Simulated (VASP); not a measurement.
# LiBeH3 (C2) in VASP: single point with r2SCAN

Aim: the single point of LiBeH3 with r2SCAN.

Everything below comes from runs of VASP 6.6.1. Logs are shortened: lines on timing, memory, paths and dates and some standing lists are left out, and cuts for length are marked.

### 1 The structure

It takes space group C2 (No. 5, monoclinic). Conventional cell: a = 9.173 Å, b = 3.903 Å, c = 5.145 Å, α = 90.00°, β = 99.89°, γ = 90.00°. Li (site symmetry 1) has 5 H at 1.83 to 2.07 Å as nearest neighbours. Be (site symmetry 1) is surrounded by 4 H at 1.40 to 1.45 Å. Around H (site symmetry 1) lie 1 Be at 1.40 Å. Around H (site symmetry 1) lie 1 Be at 1.42 Å. Around H (site symmetry 1) lie 2 Be at 1.43 to 1.45 Å.

The cell comes from a database or a generator and needn't be the stable form of this composition.

### 2 Single point, r2SCAN

File POSCAR:

```
LiBeH3
1.0
    4.5865691779     -1.9517312211     -0.0005026245
    4.5865691779      1.9517312211     -0.0005026245
   -0.8831151422      0.0000000000      5.0689979593
Li Be H
2 2 6
Direct
    0.1928790639      0.0558845635      0.3677733199
    0.9441154365      0.8071209361      0.6322266801
    0.3467239720      0.0983528926      0.8501146277
    0.9016471074      0.6532760280      0.1498853723
    0.1426721027      0.0118187438      0.7244716436
    0.9881812562      0.8573278973      0.2755283564
    0.3805002843      0.2628686352      0.6709274567
    0.7371313648      0.6194997157      0.3290725433
    0.2529141531      0.2708637409      0.1118868212
    0.7291362591      0.7470858469      0.8881131788
```

File INCAR.step1:

```
SYSTEM = LiBeH3
ALGO = Normal
EDIFF = 1E-4
ENCUT = 520
GGA = PE
ISMEAR = 0
LASPH = .True.
LCHARG = .False.
LREAL = .False.
LWAVE = .True.
NBANDS = 19
NELM = 100
PREC = Accurate
SIGMA = 0.02
```

File INCAR.step2:

```
SYSTEM = LiBeH3
ALGO = Normal
EDIFF = 1E-6
ENCUT = 520
ISIF = 2
ISMEAR = 0
ISTART = 1
LASPH = .True.
LCHARG = .False.
LMIXTAU = .True.
LREAL = .False.
LWAVE = .False.
METAGGA = R2SCAN
NBANDS = 19
NELM = 100
PREC = Accurate
SIGMA = 0.02
```

File KPOINTS:

```
k-points
0
Gamma
  6 6 6
  0 0 0
```

Potentials or basis: VASP PAW PBE potentials, release 64 (Li_sv, Be, H).

Run with:

```console
> cat potpaw_PBE.64/Li_sv/POTCAR potpaw_PBE.64/Be/POTCAR potpaw_PBE.64/H/POTCAR > POTCAR
> cp INCAR.step1 INCAR
> mpirun -np 1 vasp_std > vasp.out
> cp INCAR.step2 INCAR
> mpirun -np 1 vasp_std > vasp.out
```

OUTCAR:

```text
SYSTEM = LiBeH3
   EDIFF = 1E-6
   ENCUT = 520
   ISIF = 2
   ISMEAR = 0
   ISTART = 1
   LASPH = .True.
   LREAL = .False.
   METAGGA = R2SCAN
   NELM = 100
   PREC = Accurate

 ion  position               nearest neighbor table
   1  0.193  0.056  0.368-
   2  0.944  0.807  0.632-
   3  0.347  0.098  0.850-   5 1.40   7 1.42   9 1.43  10 1.45
   4  0.902  0.653  0.150-   6 1.40   8 1.42  10 1.43   9 1.45
   5  0.143  0.012  0.724-   3 1.40
   6  0.988  0.857  0.276-   4 1.40
   7  0.381  0.263  0.671-   3 1.42
   8  0.737  0.619  0.329-   4 1.42
   9  0.253  0.271  0.112-   3 1.43   4 1.45
  10  0.729  0.747  0.888-   4 1.43   3 1.45

  LATTYP: Found a base centered monoclinic cell.
 ALAT       =     9.1731384109
 B/A-ratio  =     0.4255318373
 C/A-ratio  =     0.5609149624
 COS(beta)  =    -0.1717415779

  Lattice vectors:

 A1 = (   4.5865691779,  -1.9517312211,  -0.0005026245)
 A2 = (   4.5865691779,   1.9517312211,  -0.0005026245)
 A3 = (  -0.8831151422,   0.0000000000,   5.0689979593)

Analysis of symmetry for initial positions (statically):
=====================================================================
 Subroutine PRICEL returns:
 Original cell was already a primitive cell.

 Routine SETGRP: Setting up the symmetry group for a
 base centered monoclinic supercell.

 Subroutine GETGRP returns: Found  2 space group operations
 (whereof  2 operations were pure point group operations)
 out of a pool of  4 trial point group operations.

The static configuration has the point symmetry C_2 .

Analysis of symmetry for dynamics (positions and initial velocities):
=====================================================================
 Subroutine PRICEL returns:
 Original cell was already a primitive cell.

 Routine SETGRP: Setting up the symmetry group for a
 base centered monoclinic supercell.

 Subroutine GETGRP returns: Found  2 space group operations
 (whereof  2 operations were pure point group operations)
 out of a pool of  4 trial point group operations.

The dynamic configuration has the point symmetry C_2 .

 Subroutine INISYM returns: Found  2 space group operations
 (whereof  2 operations are pure point group operations),
 and found     1 'primitive' translations

----------------------------------------------------------------------------------------

                                     Primitive cell

  volume of cell :      90.7511

  direct lattice vectors                    reciprocal lattice vectors
     4.586569178 -1.951731221 -0.000502624     0.109016026 -0.256182816  0.018992650
     4.586569178  1.951731221 -0.000502624     0.109016026  0.256182816  0.018992650
    -0.883115142  0.000000000  5.068997959     0.000021619  0.000000000  0.197281415

  length of vectors
     4.984563355  4.984563355  5.145350587     0.279060656  0.279060656  0.197281417

  position of ions in fractional coordinates (direct lattice)
     0.192879064  0.055884564  0.367773320
     0.944115436  0.807120936  0.632226680
     0.346723972  0.098352893  0.850114628
     0.901647107  0.653276028  0.149885372
     0.142672103  0.011818744  0.724471644
     0.988181256  0.857327897  0.275528356
     0.380500284  0.262868635  0.670927457
     0.737131365  0.619499716  0.329072543
     0.252914153  0.270863741  0.111886821
     0.729136259  0.747085847  0.888113179

  ion indices of the primitive-cell ions
   primitive index   ion index
                 1           1
                 2           2
                 3           3
                 4           4
                 5           5
                 6           6
                 7           7
                 8           8
                 9           9
                10          10

----------------------------------------------------------------------------------------

 KPOINTS: k-points

Automatic generation of k-mesh.
 Grid dimensions read from file:
 generate k-points for:    6    6    6

 Generating k-lattice:

  Cartesian coordinates                     Fractional coordinates (reciprocal lattice)
     0.018169338 -0.042697136  0.003165442     0.166666667 -0.000000000  0.000000000
     0.018169338  0.042697136  0.003165442    -0.000000000  0.166666667  0.000000000
     0.000003603  0.000000000  0.032880236     0.000000000  0.000000000  0.166666667

  Length of vectors
     0.046510109  0.046510109  0.032880236

  Shift w.r.t. Gamma in fractional coordinates (k-lattice)
     0.000000000  0.000000000  0.000000000

 Subroutine IBZKPT returns following result:
 ===========================================

 Found     68 irreducible k-points:

 Following reciprocal coordinates:
            Coordinates               Weight
  0.000000  0.000000  0.000000      1.000000
  0.166667  0.000000 -0.000000      4.000000
  0.333333  0.000000  0.000000      4.000000
  0.500000  0.000000  0.000000      2.000000
  0.166667  0.166667 -0.000000      2.000000
  0.333333  0.166667  0.000000      4.000000
[... 16 lines left out ...]
 -0.333333  0.166667  0.166667      4.000000
 -0.166667  0.166667  0.166667      4.000000
 [... further k-points ...]
   k-points           NKPTS =     68   k-points in BZ     NKDIM =     68   number of bands    NBANDS=     19
   number of dos      NEDOS =    301   number of ions     NIONS =     10
   total plane-waves  NPLWV =  64000
   dimension x,y,z NGX =    40 NGY =   40 NGZ =   40
   dimension x,y,z NGXF=    80 NGYF=   80 NGZF=   80
   ions per type =               2   2   6
   NGX,Y,Z   is equivalent  to a cutoff of  13.34, 13.34, 12.92 a.u.
   NGXF,Y,Z  is equivalent  to a cutoff of  26.68, 26.68, 25.85 a.u.
 SYSTEM =  LiBeH3
   PREC   = accura    normal or accurate (medium, high low for compatibility)
   ISTART =      1    job   : 0-new  1-cont  2-samecut
   ICHARG =      0    charge: 1-file 2-atom 10-const
   ISPIN  =      1    spin polarized calculation?
   LNONCOLLINEAR =      F non collinear calculations
   LSORBIT =      F    spin-orbit coupling
   LASPH  =      T    aspherical Exc in radial PAW
   ENCUT  =  520.0 eV  38.22 Ry    6.18 a.u.   9.27  9.27  9.57*2*pi/ulx,y,z
   NELM   =    100;   NELMIN=  2; NELMDL=  0     # of ELM steps
   EDIFF  = 0.1E-05   stopping-criterion for ELM
   LREAL  =      F    real-space projection
   EDIFFG = 0.1E-04   stopping-criterion for IOM
   NSW    =      0    number of steps for IOM
   IBRION =     -1    ionic relax: 0-MD 1-quasi-New 2-CG
   NFREE  =      0    steps in history (QN), initial steepest desc. (CG)
   ISIF   =      2    stress and relaxation
   ISYM   =      2    0-nonsym 1-usesym 2-fastsym
   POTIM  = 0.5000    time-step for ionic-motion
   TEBEG  =    0.0;   TEEND  =   0.0 temperature during run
   PSTRESS=    0.0 pullay stress
   NELECT =      16.0000    total number of electrons
   NUPDOWN=      -1.0000    fix difference up-down
   EMIN   =  10.00;   EMAX   =-10.00  energy-range for DOS
   EFERMI =   0.00;   METHOD = LEGACY
   ISMEAR =     0;   SIGMA  =   0.02  broadening in eV -4-tet -1-fermi 0-gaus
   EFERMI_NEDOS =   21; number of points for ismear=-14 and -15
   IALGO  =     38    algorithm
   IMIX   =      4    mixing-type and parameters
     AMIX     =   0.40;   BMIX     =  1.00
     AMIX_MAG =   1.60;   BMIX_MAG =  1.00
  volume/ion in A,a.u.               =       9.08        61.24
  Fermi-wavevector in a.u.,A,eV,Ry     =   0.917975  1.734721 11.465334  0.842678
  Thomas-Fermi vector in A             =   2.043005
   LORBIT       =      0    0 simple, 1 ext, 2 COOP (PROOUT), +10 PAW based schemes
   METAGGA = R2SCAN    functional components
   LHFCALC =     F    Hartree Fock is set to
   AEXX    =    0.0000 exact exchange contribution
   IVDW    =     0    specifies the selected vdW correction
   LEPSILON=     F    determine dielectric tensor
   LRPA    =     F    only Hartree local field effects (RPA)
 non-spin polarized calculation
 Gauss-broadening in eV      SIGMA  =   0.02
  energy-cutoff  :      520.00
  volume of cell :       90.75
 maximum number of plane-waves:      2458
 NGX is ok and might be reduce to    40
   NGX = 19   NGY = 19   NGZ = 19

 number of electron      15.9999993 magnetization

 Free energy of the ion-electron system (eV)
  ---------------------------------------------------
  ext. energy  EPLUGINS =         0.00000000
  ---------------------------------------------------
  free energy    TOTEN  =       -36.91176305 eV

  energy without entropy =      -36.91176305  energy(sigma->0) =      -36.91176305

 E-fermi :  -1.8763     XC(G=0):  -7.9173

 val. band max:       -2.0471545617   @ k =   0.0000   0.0000   0.5000
 cond. band min:       3.0417351912   @ k =   0.5000   0.5000   0.0000
 fundamental gap:      5.0888897528
 Fermi energy:        -1.8763135605

 k-point     1 :       0.0000    0.0000    0.0000
  band No.  band energies     occupation
      1     -47.2792      2.00000
      2     -47.2676      2.00000
      3      -8.6785      2.00000
      4      -4.8928      2.00000
      5      -4.1704      2.00000
      6      -2.9249      2.00000
[... 11 lines left out ...]
     18       9.6679      0.00000
     19      11.0654      0.00000

 k-point     2 :       0.1667    0.0000   -0.0000
  band No.  band energies     occupation
      1     -47.2786      2.00000
      2     -47.2680      2.00000
      3      -8.4499      2.00000
      4      -4.8620      2.00000
      5      -4.1528      2.00000
      6      -3.5239      2.00000
[... 476 lines left out ...]
 k-point    24 :      -0.1667    0.1667    0.1667
  band No.  band energies     occupation
      1     -47.2777      2.00000
      2     -47.2684      2.00000
      3      -7.7622      2.00000
      4      -5.4169      2.00000
      5      -4.6178      2.00000
      6      -3.8611      2.00000
[... 11 lines left out ...]
     18      11.3561      0.00000
     19      12.3638      0.00000

 [... further k-points ...]

------------------------ aborting loop because EDIFF is reached ----------------------------------------

  FORCE on cell =-STRESS in cart. coord.  units (eV):
  Direction    XX          YY          ZZ          XY          YZ          ZX
  --------------------------------------------------------------------------------------
  -------------------------------------------------------------------------------------
  Total       -0.1196771     -0.0713395     -0.1006716      0.0000000      0.0000000      0.0081179
  in kB       -2.1128550     -1.2594730     -1.7773202      0.0000000      0.0000000      0.1433181
  external PRESSURE =      -1.7165494 kB  Pullay stress =       0.0000000 kB

 VOLUME and BASIS-vectors are now :
 -----------------------------------------------------------------------------
  energy-cutoff  :      520.00
  volume of cell :       90.75
      direct lattice vectors                 reciprocal lattice vectors
     4.586569178 -1.951731221 -0.000502624     0.109016026 -0.256182816  0.018992650
     4.586569178  1.951731221 -0.000502624     0.109016026  0.256182816  0.018992650
    -0.883115142  0.000000000  5.068997959     0.000021619  0.000000000  0.197281415

 POSITION                                       TOTAL-FORCE (eV/Angst)
 -----------------------------------------------------------------------------------
      0.81619     -0.26738      1.86412         0.009080     -0.004666     -0.024434
      7.47384     -0.26738      3.20388        -0.009080     -0.004666      0.024434
      1.29063     -0.48475      4.30901        -0.009088      0.026391     -0.016727
      6.99940     -0.48475      0.75899         0.009088      0.026391      0.016727
      0.06879     -0.25539      3.67227        -0.007943      0.000402     -0.014647
      8.22123     -0.25539      1.39573         0.007943      0.000402      0.014647
      2.35835     -0.22959      3.40061         0.005887      0.002242     -0.010176
      5.93167     -0.22959      1.66739        -0.005887      0.002242      0.010176
      2.30353      0.03503      0.56689        -0.014176     -0.024370      0.010907
      5.98649      0.03503      4.50110         0.014176     -0.024370     -0.010907
 -----------------------------------------------------------------------------------
    total drift:                                0.000000     -0.000824      0.000000

  FREE ENERGIE OF THE ION-ELECTRON SYSTEM (eV)
  ---------------------------------------------------
  free  energy   TOTEN  =       -36.9117630460 eV

  energy  without entropy=      -36.9117630460  energy(sigma->0) =      -36.91176305
```

Run time: 6.6 min. Hardware: 1 thread of Intel Xeon Platinum 8259CL at 2.50GHz (Skylake/Cascade Lake), shared host; peak memory 0.31 GiB.

Results:

```yaml
Free_energy: -36.9118 eV
Largest_force: 0.033 eV/Å
Band_gap_on_the_k_mesh: 5.09 eV, indirect (least direct gap 5.57 eV)
```

Forces on the atoms (eV/Å):
```
Li   0.009 -0.005 -0.024
Li  -0.009 -0.005  0.024
Be  -0.009  0.026 -0.017
Be   0.009  0.026  0.017
H   -0.008  0.000 -0.015
H    0.008  0.000  0.015
H    0.006  0.002 -0.010
H   -0.006  0.002  0.010
H   -0.014 -0.024  0.011
H    0.014 -0.024 -0.011
```

Levels at points of the mesh, in eV from the valence-band top:
| k point | band 4 | band 5 | band 6 | band 7 | band 8 | band 9 | band 10 | band 11 | band 12 | band 13 |
| --- | --- | --- | --- | --- | --- | --- | --- | --- | --- | --- |
| (0.00, 0.00, 0.00) | -2.85 | -2.12 | -0.88 | -0.86 | -0.66 | 5.71 | 5.74 | 8.19 | 8.40 | 8.92 |
| (0.50, 0.00, 0.00) | -4.64 | -2.25 | -1.92 | -1.42 | -0.68 | 6.01 | 6.34 | 6.81 | 7.24 | 9.09 |
| (0.50, 0.50, 0.00) | -3.21 | -2.27 | -1.66 | -0.73 | -0.48 | 5.09 | 6.08 | 7.67 | 9.67 | 9.99 |
| (0.00, 0.00, 0.50) | -4.47 | -1.56 | -0.70 | -0.61 | 0.00 | 6.06 | 6.07 | 6.75 | 7.35 | 8.69 |
| (0.50, 0.00, 0.50) | -4.36 | -2.67 | -2.61 | -1.35 | -0.81 | 6.12 | 6.75 | 8.48 | 8.97 | 9.63 |
| (0.50, 0.50, 0.50) | -4.00 | -1.92 | -1.92 | -0.74 | -0.25 | 6.11 | 6.29 | 7.55 | 8.24 | 10.53 |

Caveat: the cutoff is under 1.25 times the usual one of these potentials, so pressure, stress and relaxed cells hold a basis-set (Pulay) error; the PAW data sets were made with another functional, which shifts forces and pressure a little.
